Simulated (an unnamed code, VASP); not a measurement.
# Ru (Ruthenium): VASP beside the unnamed code, part 2 of 2

Wanted: the spread between two codes on one cell, functional and k mesh. The cell is taken from a series of runs on this material, whose earlier steps may have relaxed, scaled, displaced or heated it; both programs get it as it stands.

VASP 6.6.1 and the unnamed code.

So far: The structure; the unnamed code: zone-centre phonons, PBEsol.

## 3. VASP: zone-centre phonons, PBEsol

Level of this step: PBEsol; plane waves and PAW (Ru_pv) (VASP).

The same cell, functional, mesh and smearing now go to VASP, with its own data sets.

Lines of VASP's logs that name or quote its potential files are left out.

The input, INCAR:

```
SYSTEM = Ru
PREC = Accurate
ENCUT = 500
EDIFF = 1E-08
NELM = 120
ISMEAR = 1
SIGMA = 0.2
LREAL = .FALSE.
ALGO = Normal
GGA = PS
NBANDS = 20
LASPH = .TRUE.
LORBIT = 11
LWAVE = .FALSE.
LCHARG = .FALSE.
ISIF = 2
IBRION = 8
GGA_COMPAT = .FALSE.
KPAR = 2
```

The input, POSCAR:

```
Ru
1.0
    2.6911927673      0.0000000000      0.0000000000
   -1.3455963837      2.3306413030      0.0000000000
    0.0000000000      0.0000000000      4.2476574495
Ru
2
Direct
    0.3333333334      0.6666666668      0.2500000000
    0.6666666668      0.3333333334      0.7500000000
```

The input, KPOINTS:

```
Automatic mesh
0
Gamma
24 24 12
0 0 0
```

The projector-augmented-wave data sets are Ru_pv (PBE family, release 64).

Launch:

```console
> mpirun -np 2 vasp_std
```

Numbers of over 12 decimals in the logs are rounded to 6 here.

Log:

```text
[banner, memory and clock lines left out]
running    2 mpi-ranks, on    1 nodes
 distrk:  each k-point on    1 cores,    2 groups
 distr:  one band on    1 cores,    1 groups

 POSCAR found type information on POSCAR Ru
 POSCAR found :  1 types and       2 ions
|                                                                             |
|               ----> ADVICE to this user running VASP <----                  |
|                                                                             |
|     You enforced a specific xc type in the INCAR file but a different       |
|     [... a line on the potential file left out ...]
|     I HOPE YOU KNOW WHAT YOU ARE DOING!                                     |
|                                                                             |

 LDA part: xc-table for (Slater+PW92), standard interpolation
 POSCAR, INCAR and KPOINTS ok, starting setup
 FFT: planning ... GRIDC
 FFT: planning ... GRID_SOFT
 FFT: planning ... GRID
 WAVECAR not read
 entering main loop
       N       E                     dE             d eps       ncg     rms          rms(c)
DAV:   1     0.279816087564E+03    0.27982E+03   -0.17359E+04 17128   0.152E+03
DAV:   2    -0.160365048537E+02   -0.29585E+03   -0.28752E+03 17592   0.454E+02
DAV:   3    -0.218871659735E+02   -0.58507E+01   -0.58069E+01 19580   0.714E+01
DAV:   4    -0.219330787434E+02   -0.45913E-01   -0.45876E-01 22064   0.595E+00
DAV:   5    -0.219337485648E+02   -0.66982E-03   -0.66820E-03 19248   0.615E-01    0.202E+01
DAV:   6    -0.204421651623E+02    0.14916E+01   -0.34302E+00 19940   0.186E+01    0.526E+00
DAV:   7    -0.203510915818E+02    0.91074E-01   -0.62926E-01 19624   0.582E+00    0.979E-01
DAV:   8    -0.203430457653E+02    0.80458E-02   -0.25146E-02 19196   0.121E+00    0.438E-01
DAV:   9    -0.203411899364E+02    0.18558E-02   -0.31411E-03 19516   0.633E-01    0.514E-02
DAV:  10    -0.203411678703E+02    0.22066E-04   -0.21870E-04 19164   0.151E-01    0.250E-02
DAV:  11    -0.203411701990E+02   -0.23288E-05   -0.49965E-06 20020   0.214E-02    0.170E-03
DAV:  12    -0.203411701504E+02    0.48631E-07   -0.29555E-07 19188   0.504E-03    0.131E-03
DAV:  13    -0.203411701277E+02    0.22704E-07   -0.97311E-09 12780   0.105E-03    0.415E-04
DAV:  14    -0.203411701340E+02   -0.63314E-08   -0.61085E-10 11904   0.252E-04
   1 F= -.20341170E+02 E0= -.20340471E+02  d E =-.209776E-02
 Linear response reoptimize wavefunctions to high precision
DAV:   1    -0.203411701329E+02    0.11332E-08   -0.19847E-10 11528   0.146E-04
DAV:   2    -0.203411701329E+02   -0.10914E-10   -0.12211E-11 11304   0.371E-05
 Linear response DOF=           2
 Linear response progress:
  Degree of freedom:   1/  2
       N       E                     dE             d eps       ncg     rms          rms(c)
RMM:   1    -0.515915635626E+00   -0.51592E+00    0.28960E+00 81893   0.595E+01
RMM:   2    -0.616770234641E+00   -0.10085E+00   -0.11445E-01112417   0.286E+00    0.151E-01
RMM:   3    -0.615347180397E+00    0.14231E-02   -0.35241E-03130859   0.496E-01    0.681E-02
RMM:   4    -0.613938820871E+00    0.14084E-02   -0.47924E-04131018   0.179E-01    0.257E-02
RMM:   5    -0.613736503150E+00    0.20232E-03   -0.45337E-05155684   0.450E-02    0.102E-02
RMM:   6    -0.613631979290E+00    0.10452E-03   -0.49118E-05138235   0.127E-02    0.568E-03
RMM:   7    -0.613627543470E+00    0.44358E-05   -0.41250E-05137796   0.709E-03    0.738E-04
RMM:   8    -0.613647564720E+00   -0.20021E-04   -0.24273E-05168276   0.246E-03    0.326E-04
RMM:   9    -0.613654703725E+00   -0.71390E-05   -0.13530E-05155454   0.105E-03    0.738E-05
RMM:  10    -0.613655550985E+00   -0.84726E-06   -0.74030E-06178211   0.578E-04    0.195E-05
RMM:  11    -0.613655977572E+00   -0.42659E-06   -0.43580E-06156699   0.362E-04    0.901E-06
RMM:  12    -0.613656009925E+00   -0.32354E-07   -0.29060E-06167377   0.264E-04    0.398E-06
RMM:  13    -0.613655950138E+00    0.59788E-07   -0.17870E-06181191   0.207E-04    0.180E-06
RMM:  14    -0.613656003186E+00   -0.53048E-07   -0.10881E-06161958   0.179E-04    0.332E-07
RMM:  15    -0.613655997622E+00    0.55643E-08   -0.62455E-07162561   0.160E-04    0.647E-07
RMM:  16    -0.613656015829E+00   -0.18207E-07   -0.42592E-07161140   0.150E-04    0.206E-07
RMM:  17    -0.613656029410E+00   -0.13581E-07   -0.29463E-07156384   0.143E-04    0.232E-07
RMM:  18    -0.613656016306E+00    0.13104E-07   -0.22165E-07147485   0.140E-04    0.599E-07
RMM:  19    -0.613656024545E+00   -0.82388E-08   -0.15766E-07133004   0.137E-04    0.320E-07
RMM:  20    -0.613656024609E+00   -0.64104E-10   -0.13726E-07128236   0.135E-04    0.392E-07
RMM:  21    -0.613656021876E+00    0.27336E-08   -0.10183E-07126497   0.134E-04    0.534E-07
RMM:  22    -0.613656027719E+00   -0.58436E-08   -0.10226E-07134913   0.134E-04    0.326E-07
RMM:  23    -0.613656023996E+00    0.37230E-08   -0.77777E-08125763   0.133E-04    0.460E-07
 first order change of Fermi-energy  -0.10487E-05
 force on displaced ion       1 direction 1 :  -7.939   0.000   0.000
 Linear response progress:
  Degree of freedom:   2/  2
       N       E                     dE             d eps       ncg     rms          rms(c)
RMM:   1    -0.630679219898E+00   -0.63068E+00    0.34068E+00 26989   0.602E+01
RMM:   2    -0.743854834233E+00   -0.11318E+00   -0.12867E-01 37263   0.300E+00    0.150E-01
RMM:   3    -0.743640969375E+00    0.21386E-03   -0.18799E-03 43576   0.466E-01    0.757E-02
RMM:   4    -0.742899085435E+00    0.74188E-03   -0.37983E-04 42666   0.173E-01    0.253E-02
RMM:   5    -0.742795250832E+00    0.10383E-03    0.87652E-05 49496   0.566E-02    0.223E-02
RMM:   6    -0.742725828796E+00    0.69422E-04   -0.25067E-05 44182   0.215E-02    0.106E-02
RMM:   7    -0.742639631487E+00    0.86197E-04   -0.19042E-05 44975   0.101E-02    0.213E-03
RMM:   8    -0.742630526531E+00    0.91050E-05   -0.81592E-06 50437   0.394E-03    0.699E-04
RMM:   9    -0.742634058003E+00   -0.35315E-05   -0.13254E-06 49256   0.141E-03    0.127E-04
RMM:  10    -0.742635348326E+00   -0.12903E-05   -0.34479E-06 49962   0.664E-04    0.324E-05
RMM:  11    -0.742636272117E+00   -0.92379E-06   -0.60282E-06 54565   0.383E-04    0.117E-05
RMM:  12    -0.742636390535E+00   -0.11842E-06   -0.56866E-06 51070   0.269E-04    0.412E-06
RMM:  13    -0.742636080939E+00    0.30960E-06   -0.28296E-06 57110   0.204E-04    0.181E-06
RMM:  14    -0.742635995113E+00    0.85826E-07   -0.19027E-06 54858   0.172E-04    0.114E-06
RMM:  15    -0.742635947883E+00    0.47229E-07   -0.14633E-06 56624   0.152E-04    0.760E-07
RMM:  16    -0.742635904315E+00    0.43568E-07   -0.10816E-06 49301   0.141E-04    0.769E-07
RMM:  17    -0.742635877566E+00    0.26750E-07   -0.67713E-07 53230   0.135E-04    0.296E-07
RMM:  18    -0.742635865482E+00    0.12083E-07   -0.54849E-07 49288   0.130E-04    0.117E-07
RMM:  19    -0.742635846469E+00    0.19013E-07   -0.33915E-07 39722   0.127E-04    0.336E-07
RMM:  20    -0.742635833064E+00    0.13405E-07   -0.26063E-07 41141   0.125E-04    0.555E-07
RMM:  21    -0.742635819480E+00    0.13584E-07   -0.10755E-07 39299   0.124E-04    0.614E-07
RMM:  22    -0.742635816931E+00    0.25491E-08   -0.10228E-07 39045   0.123E-04    0.609E-07
RMM:  23    -0.742635812550E+00    0.43805E-08   -0.33723E-08 38986   0.123E-04    0.628E-07
 first order change of Fermi-energy   0.88620E-04
 force on displaced ion       1 direction 3 :  -0.000   0.000 -13.235
 Linear response finished
```

Hardware: 2 MPI ranks of Intel Xeon Platinum 8481C at 2.70GHz (Sapphire Rapids), shared host.

Parts of OUTCAR (step 3):

```text
ion  position               nearest neighbor table
   1  0.333  0.667  0.250-   2 2.63   2 2.63   2 2.63   2 2.63   2 2.63   2 2.63
   2  0.667  0.333  0.750-   1 2.63   1 2.63   1 2.63   1 2.63   1 2.63   1 2.63

  LATTYP: Found a hexagonal cell.
 ALAT       =     2.6911927673
 C/A-ratio  =     1.5783549589

 Subroutine GETGRP returns: Found 24 space group operations
 (whereof 12 operations were pure point group operations)

The static configuration has the point symmetry D_3d.
 The point group associated with its full space group is D_6h.

 Found    427 irreducible k-points:

   k-points           NKPTS =    427   k-points in BZ     NKDIM =    427   number of bands    NBANDS=     20

   dimension x,y,z NGX =    20 NGY =   20 NGZ =   32
   dimension x,y,z NGXF=    40 NGYF=   40 NGZF=   64

   ENCUT  =  500.0 eV  36.75 Ry    6.06 a.u.   4.91  4.91  7.74*2*pi/ulx,y,z

   NELECT =      28.0000    total number of electrons

 k-points in reciprocal lattice and weights: Automatic mesh
   0.00000000  0.00000000  0.00000000       0.000
   0.04166667 -0.00000000  0.00000000       0.001
   0.08333333 -0.00000000  0.00000000       0.001
   0.12500000  0.00000000  0.00000000       0.001
   0.16666667  0.00000000  0.00000000       0.001
   0.20833333 -0.00000000  0.00000000       0.001
   0.25000000  0.00000000  0.00000000       0.001
   0.29166667 -0.00000000  0.00000000       0.001
   0.33333333  0.00000000  0.00000000       0.001
[...]
0.33333333  0.29166667  0.50000000       0.002
   0.33333333  0.33333333  0.50000000       0.000

 average (electrostatic) potential at core
       1 -66.8078       2 -66.8078

  Total       -0.0016136     -0.0016136     -0.0363931      0.0000000      0.0000000      0.0000000
  in kB       -0.0970396     -0.0970396     -2.1885649      0.0000000      0.0000000      0.0000000
  external PRESSURE =      -0.7942147 kB  Pullay stress =       0.0000000 kB

  energy-cutoff  :      500.00
  volume of cell :       26.64
      direct lattice vectors                 reciprocal lattice vectors
     2.691192767  0.000000000  0.000000000     0.371582449  0.214533227  0.000000000
    -1.345596384  2.330641303  0.000000000     0.000000000  0.429066454  0.000000000
     0.000000000  0.000000000  4.247657450     0.000000000  0.000000000  0.235423881

 POSITION                                       TOTAL-FORCE (eV/Angst)
 -----------------------------------------------------------------------------------
     -0.00000      1.55376      1.06191         0.000000      0.000000      0.000000
      1.34560      0.77688      3.18574        -0.000000     -0.000000      0.000000
 -----------------------------------------------------------------------------------
    total drift:                               -0.000000     -0.000000      0.000000

 Eigenvectors and eigenvalues of the dynamical matrix
 ----------------------------------------------------

   1 f  =    8.000468 THz    50.268425 2PiTHz  266.866895 cm-1    33.087263 meV
             X         Y         Z           dx          dy          dz
     -0.000000  1.553761  1.061914     0.000000    0.000000    0.707107
      1.345596  0.776880  3.185743    -0.000000    0.000000   -0.707107

   2 f  =    6.196396 THz    38.933101 2PiTHz  206.689506 cm-1    25.626221 meV
             X         Y         Z           dx          dy          dz
     -0.000000  1.553761  1.061914    -0.317213    0.631962    0.000000
      1.345596  0.776880  3.185743     0.317213   -0.631962    0.000000

   3 f  =    6.196396 THz    38.933101 2PiTHz  206.689506 cm-1    25.626221 meV
             X         Y         Z           dx          dy          dz
     -0.000000  1.553761  1.061914     0.631962    0.317213   -0.000000
      1.345596  0.776880  3.185743    -0.631962   -0.317213    0.000000

   4 f  =    0.000000 THz     0.000000 2PiTHz    0.000000 cm-1     0.000000 meV
             X         Y         Z           dx          dy          dz
     -0.000000  1.553761  1.061914     0.000000    0.000000    0.707107
      1.345596  0.776880  3.185743    -0.000000    0.000000    0.707107

   5 f/i=    0.000000 THz     0.000000 2PiTHz    0.000001 cm-1     0.000000 meV
             X         Y         Z           dx          dy          dz
     -0.000000  1.553761  1.061914     0.263054   -0.656356    0.000000
      1.345596  0.776880  3.185743     0.263054   -0.656356    0.000000

   6 f/i=    0.000000 THz     0.000001 2PiTHz    0.000004 cm-1     0.000000 meV
             X         Y         Z           dx          dy          dz
     -0.000000  1.553761  1.061914    -0.656356   -0.263054   -0.000000
      1.345596  0.776880  3.185743    -0.656356   -0.263054    0.000000

 ELASTIC MODULI CONTR FROM IONIC RELAXATION (kBar)
 Direction    XX          YY          ZZ          XY          YZ          ZX
 --------------------------------------------------------------------------------
 XX         -44.5182     44.5182     -0.0000      0.0000      0.0000      0.0000
 YY          44.5182    -44.5182      0.0000      0.0000     -0.0000      0.0000
 ZZ          -0.0000     -0.0000     -0.0000      0.0000     -0.0000      0.0000
 XY           0.0000      0.0000      0.0000    -44.5182      0.0000      0.0000
 YZ           0.0000     -0.0000     -0.0000      0.0000     -0.0000      0.0000
 ZX           0.0000      0.0000      0.0000      0.0000      0.0000      0.0000
 --------------------------------------------------------------------------------
```

## 4. Side by side

Known differences besides the potentials themselves: VASP's run holds the zone centre alone; the data sets hold 32 valence electrons in the unnamed code (on its PAW soft_1 files) and 28 in VASP; the cutoff is 420 eV in the unnamed code and 500 eV in VASP; the unnamed code makes its cores anew for this functional, VASP keeps those of its PBE data sets. Total energies have different zeros and are not compared.

The two programs side by side:

```csv
quantity,unnamed code,VASP,difference
optical mode 1 to 2 (cm⁻¹),206.8,206.7,+0.05 %
optical mode 3 (cm⁻¹),266.6,266.9,-0.10 %
```

Modes are paired by rising frequency, not by their patterns, so a pair may set unlike modes beside each other; they are those without the splitting of longitudinal modes.

## 5. Summary of results

```
r.m.s. difference of the optical zone-centre modes, each program's sorted by frequency (zone-centre phonons, PBEsol) : 0.17 cm⁻¹
```

In words: The r.m.s. difference of the optical zone-centre modes, each program's sorted by frequency is 0.17 cm⁻¹ (zone-centre phonons, PBEsol). The data sets hold unlike numbers of valence electrons (32 in the unnamed code and 28 in VASP), so part of the differences may come from the potentials. How closely two codes agree says nothing of how well the functional describes the real material.

[Lines on the potential files, build, host, timing and source positions are cut from VASP's logs without a mark.]

[Logs are printed without paths, hosts, clocks, repeated set-up lines and the standing remarks that a program may print on its own settings, such as how far it seeks lower states.]

[Hosts, paths, dates, database ids (printed as entryN), source tags and the programs' standing remarks are cut or masked in the printed files.]

[VASP runs that did not converge can be left out without a line of their own.]
